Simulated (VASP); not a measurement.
# Li (Im-3m) in VASP: notebook

One crystal, Li, is run at these levels: LDA, PBE, revPBE; tasks: single point.

Everything below comes from runs of VASP 6.6.1. Logs are shortened: lines on timing, memory, paths and dates and some standing lists are left out, and cuts for length are marked.

**1. Starting point**

Symmetry: Im-3m, No. 229, cubic system. Conventional cell: a = 3.364 Å, b = 3.364 Å, c = 3.364 Å, α = 90.00°, β = 90.00°, γ = 90.00°. Around Li (site symmetry m-3m) lie 8 Li at 2.91 Å.

**2. Single point, LDA**

File INCAR:

```
PREC = Accurate ; ENCUT = 520
EDIFF = 1E-6 ; ISMEAR = -1
SIGMA = 0.05 ; LREAL = False
LASPH = True ; NELM = 80
ALGO = Normal ; ISIF = 2
LWAVE = False ; LCHARG = False
NBANDS = 8
```

File KPOINTS:

```
regular mesh
0
Gamma
  11 11 11
```

File POSCAR:

```
Li
1.0
   -1.6819386365      1.6819386365      1.6819386365
    1.6819386365     -1.6819386365      1.6819386365
    1.6819386365      1.6819386365     -1.6819386365
Li
1
Direct
    0.0000000000      0.0000000000      0.0000000000
```

Potentials or basis: VASP PAW LDA potentials, release 64 (Li_sv).

Started as:

```bash
$ cat potpaw_LDA.64/Li_sv/POTCAR > POTCAR
$ mpirun -np 1 vasp_std > vasp.out
```

OUTCAR:

```text
PREC = Accurate
   ENCUT = 520
   EDIFF = 1E-6
   ISMEAR = -1
   LREAL = False
   LASPH = True
   NELM = 80
   ISIF = 2

 ion  position               nearest neighbor table
   1  0.000  0.000  0.000-

  LATTYP: Found a body centered cubic cell.
 ALAT       =     3.3638772730

  Lattice vectors:

 A1 = (  -1.6819386365,   1.6819386365,   1.6819386365)
 A2 = (   1.6819386365,  -1.6819386365,   1.6819386365)
 A3 = (   1.6819386365,   1.6819386365,  -1.6819386365)

Analysis of symmetry for initial positions (statically):
=====================================================================
 Subroutine PRICEL returns:
 Original cell was already a primitive cell.

 Routine SETGRP: Setting up the symmetry group for a
 body centered cubic supercell.

 Subroutine GETGRP returns: Found 48 space group operations
 (whereof 48 operations were pure point group operations)
 out of a pool of 48 trial point group operations.

The static configuration has the point symmetry O_h .

Analysis of symmetry for dynamics (positions and initial velocities):
=====================================================================
 Subroutine PRICEL returns:
 Original cell was already a primitive cell.

 Routine SETGRP: Setting up the symmetry group for a
 body centered cubic supercell.

 Subroutine GETGRP returns: Found 48 space group operations
 (whereof 48 operations were pure point group operations)
 out of a pool of 48 trial point group operations.

The dynamic configuration has the point symmetry O_h .

 Subroutine INISYM returns: Found 48 space group operations
 (whereof 48 operations are pure point group operations),
 and found     1 'primitive' translations

----------------------------------------------------------------------------------------

                                     Primitive cell

  volume of cell :      19.0323

  direct lattice vectors                    reciprocal lattice vectors
    -1.681938636  1.681938636  1.681938636     0.000000000  0.297276006  0.297276006
     1.681938636 -1.681938636  1.681938636     0.297276006  0.000000000  0.297276006
     1.681938636  1.681938636 -1.681938636     0.297276006  0.297276006  0.000000000

  length of vectors
     2.913203174  2.913203174  2.913203174     0.420411759  0.420411759  0.420411759

  position of ions in fractional coordinates (direct lattice)
     0.000000000  0.000000000  0.000000000

  ion indices of the primitive-cell ions
   primitive index   ion index
                 1           1

----------------------------------------------------------------------------------------

 KPOINTS: regular mesh

Automatic generation of k-mesh.
 Grid dimensions read from file:
 generate k-points for:   11   11   11

 Generating k-lattice:

  Cartesian coordinates                     Fractional coordinates (reciprocal lattice)
     0.000000000  0.027025091  0.027025091     0.090909091  0.000000000  0.000000000
     0.027025091  0.000000000  0.027025091     0.000000000  0.090909091  0.000000000
     0.027025091  0.027025091  0.000000000     0.000000000  0.000000000  0.090909091

  Length of vectors
     0.038219251  0.038219251  0.038219251

  Shift w.r.t. Gamma in fractional coordinates (k-lattice)
     0.000000000  0.000000000  0.000000000

 Subroutine IBZKPT returns following result:
 ===========================================

 Found     56 irreducible k-points:

 Following reciprocal coordinates:
            Coordinates               Weight
  0.000000  0.000000  0.000000      1.000000
  0.090909  0.000000  0.000000     12.000000
  0.181818  0.000000  0.000000     12.000000
  0.272727  0.000000  0.000000     12.000000
  0.363636  0.000000  0.000000     12.000000
  0.454545  0.000000  0.000000     12.000000
[... 16 lines left out ...]
  0.272727  0.181818  0.090909     48.000000
  0.363636  0.181818  0.090909     24.000000
 [... further k-points ...]
   k-points           NKPTS =     56   k-points in BZ     NKDIM =     56   number of bands    NBANDS=      8
   number of dos      NEDOS =    301   number of ions     NIONS =      1
   total plane-waves  NPLWV =  13824
   dimension x,y,z NGX =    24 NGY =   24 NGZ =   24
   dimension x,y,z NGXF=    48 NGYF=   48 NGZF=   48
   ions per type =               1
   NGX,Y,Z   is equivalent  to a cutoff of  13.70, 13.70, 13.70 a.u.
   NGXF,Y,Z  is equivalent  to a cutoff of  27.39, 27.39, 27.39 a.u.
 SYSTEM =  unknown system
   PREC   = accura    normal or accurate (medium, high low for compatibility)
   ISTART =      0    job   : 0-new  1-cont  2-samecut
   ICHARG =      2    charge: 1-file 2-atom 10-const
   ISPIN  =      1    spin polarized calculation?
   LNONCOLLINEAR =      F non collinear calculations
   LSORBIT =      F    spin-orbit coupling
   LASPH  =      T    aspherical Exc in radial PAW
   ENCUT  =  520.0 eV  38.22 Ry    6.18 a.u.   5.42  5.42  5.42*2*pi/ulx,y,z
   NELM   =     80;   NELMIN=  2; NELMDL= -5     # of ELM steps
   EDIFF  = 0.1E-05   stopping-criterion for ELM
   LREAL  =      F    real-space projection
   EDIFFG = 0.1E-04   stopping-criterion for IOM
   NSW    =      0    number of steps for IOM
   IBRION =     -1    ionic relax: 0-MD 1-quasi-New 2-CG
   NFREE  =      0    steps in history (QN), initial steepest desc. (CG)
   ISIF   =      2    stress and relaxation
   ISYM   =      2    0-nonsym 1-usesym 2-fastsym
   POTIM  = 0.5000    time-step for ionic-motion
   TEBEG  =    0.0;   TEEND  =   0.0 temperature during run
   PSTRESS=    0.0 pullay stress
   NELECT =       3.0000    total number of electrons
   NUPDOWN=      -1.0000    fix difference up-down
   EMIN   =  10.00;   EMAX   =-10.00  energy-range for DOS
   EFERMI =   0.00;   METHOD = LEGACY
   ISMEAR =    -1;   SIGMA  =   0.05  broadening in eV -4-tet -1-fermi 0-gaus
   EFERMI_NEDOS =   21; number of points for ismear=-14 and -15
   IALGO  =     38    algorithm
   IMIX   =      4    mixing-type and parameters
     AMIX     =   0.40;   BMIX     =  1.00
     AMIX_MAG =   1.60;   BMIX_MAG =  1.00
  volume/ion in A,a.u.               =      19.03       128.44
  Fermi-wavevector in a.u.,A,eV,Ry     =   0.884338  1.671157 10.640494  0.782054
  Thomas-Fermi vector in A             =   2.005225
   LORBIT       =      0    0 simple, 1 ext, 2 COOP (PROOUT), +10 PAW based schemes
   GGA     = CA    functional components
   LHFCALC =     F    Hartree Fock is set to
   AEXX    =    0.0000 exact exchange contribution
   IVDW    =     0    specifies the selected vdW correction
   LEPSILON=     F    determine dielectric tensor
   LRPA    =     F    only Hartree local field effects (RPA)
 non-spin polarized calculation
  energy-cutoff  :      520.00
  volume of cell :       19.03
 maximum number of plane-waves:       531
 NGX is ok and might be reduce to    24
   NGX = 11   NGY = 11   NGZ = 11

 number of electron       3.0000006 magnetization

 Free energy of the ion-electron system (eV)
  ---------------------------------------------------
  ext. energy  EPLUGINS =         0.00000000
  ---------------------------------------------------
  free energy    TOTEN  =        -2.04980717 eV

  energy without entropy =       -2.04594743  energy(sigma->0) =       -2.04787730

 E-fermi :   0.8038     XC(G=0):  -7.3049

 val. band max:        0.7706056250   @ k =  -0.3636   0.4545   0.0909
 cond. band min:       0.9740754907   @ k =  -0.4545   0.4545   0.0909
 fundamental gap:      0.2034698657
 Fermi energy:         0.8038214688

 k-point     1 :       0.0000    0.0000    0.0000
  band No.  band energies     occupation
      1     -44.7440      2.00000
      2      -2.7887      2.00000
      3      15.7860      0.00000
      4      15.7860      0.00000
      5      15.7860      0.00000
      6      20.9448      0.00000
      7      20.9448      0.00000
      8      20.9448      0.00000

 k-point     2 :       0.0909    0.0000    0.0000
  band No.  band energies     occupation
      1     -44.7418      2.00000
      2      -2.6318      2.00000
      3      14.7349      0.00000
      4      15.0600      0.00000
      5      15.5186      0.00000
      6      19.1675      0.00000
      7      19.3672      0.00000
      8      21.0011      0.00000

 k-point     3 :       0.1818    0.0000    0.0000
  band No.  band energies     occupation
      1     -44.7359      2.00000
      2      -2.1607      2.00000
      3      12.0484      0.00000
      4      13.7830      0.00000
      5      14.8250      0.00000
      6      17.6617      0.00000
      7      18.2849      0.00000
      8      20.8428      0.00000

 k-point     4 :       0.2727    0.0000    0.0000
  band No.  band energies     occupation
      1     -44.7281      2.00000
      2      -1.3781      2.00000
      3       9.1070      0.00000
      4      12.6621      0.00000
      5      14.0231      0.00000
      6      16.3605      0.00000
      7      18.2117      0.00000
      8      21.4940      0.00000

 k-point     5 :       0.3636    0.0000    0.0000
  band No.  band energies     occupation
      1     -44.7210      2.00000
      2      -0.3201      2.00000
      3       6.5068      0.00000
      4      11.8761      0.00000
      5      13.3872      0.00000
      6      15.4891      0.00000
      7      18.4403      0.00000
      8      22.6817      0.00000
[... 177 lines left out ...]
 k-point    22 :       0.1818    0.1818    0.0909
  band No.  band energies     occupation
      1     -44.7204      2.00000
      2      -0.1129      2.00000
      3       7.5845      0.00000
      4       8.8957      0.00000
      5      11.0409      0.00000
      6      20.4907      0.00000
      7      20.6791      0.00000
      8      23.9008      0.00000

 k-point    23 :       0.2727    0.1818    0.0909
  band No.  band energies     occupation
      1     -44.7163      2.00000
      2       1.1049      0.00484
      3       5.4905      0.00000
      4       8.0470      0.00000
      5      10.6595      0.00000
      6      20.9729      0.00000
      7      21.5440      0.00000
      8      24.8468      0.00000

 k-point    24 :       0.3636    0.1818    0.0909
  band No.  band energies     occupation
      1     -44.7147      2.00000
      2       2.0246      0.00000
      3       4.2229      0.00000
      4       7.8096      0.00000
      5      10.5331      0.00000
      6      21.0406      0.00000
      7      21.9922      0.00000
      8      25.5548      0.00000

 [... further k-points ...]
[... 5 lines left out ...]
  --------------------------------------------------------------------------------------
  -------------------------------------------------------------------------------------
  Total       -0.0168665     -0.0168665     -0.0168665     -0.0000000     -0.0000000      0.0000000
  in kB       -1.4198584     -1.4198584     -1.4198584     -0.0000000     -0.0000000      0.0000000
  external PRESSURE =      -1.4198584 kB  Pullay stress =       0.0000000 kB

 VOLUME and BASIS-vectors are now :
 -----------------------------------------------------------------------------
  energy-cutoff  :      520.00
  volume of cell :       19.03
      direct lattice vectors                 reciprocal lattice vectors
    -1.681938636  1.681938636  1.681938636     0.000000000  0.297276006  0.297276006
     1.681938636 -1.681938636  1.681938636     0.297276006  0.000000000  0.297276006
     1.681938636  1.681938636 -1.681938636     0.297276006  0.297276006  0.000000000

 POSITION                                       TOTAL-FORCE (eV/Angst)
 -----------------------------------------------------------------------------------
      0.00000      0.00000      0.00000         0.000000      0.000000      0.000000
 -----------------------------------------------------------------------------------
    total drift:                                0.000000      0.000000     -0.000000

  FREE ENERGIE OF THE ION-ELECTRON SYSTEM (eV)
  ---------------------------------------------------
  free  energy   TOTEN  =        -2.0498071676 eV

  energy  without entropy=       -2.0459474300  energy(sigma->0) =       -2.04787730
```

It took 8.3 s on 1 thread of Intel Xeon 8259CL, shared host; peak memory 0.12 GiB.

What came out:

```
Free energy            : -2.0498 eV
Band gap on the k mesh : none (metal or under the smearing width)
```

Levels at points of the mesh, in eV from the Fermi level:
```
           k point  band 1  band 2  band 3  band 4  band 5
(0.00, 0.00, 0.00)  -45.55   -3.59   14.98   14.98   14.98
```

Caveat: the cutoff is under 1.25 times the usual one of these potentials, so pressure, stress and relaxed cells hold a basis-set (Pulay) error.

(Continued in part 2 of 2.)
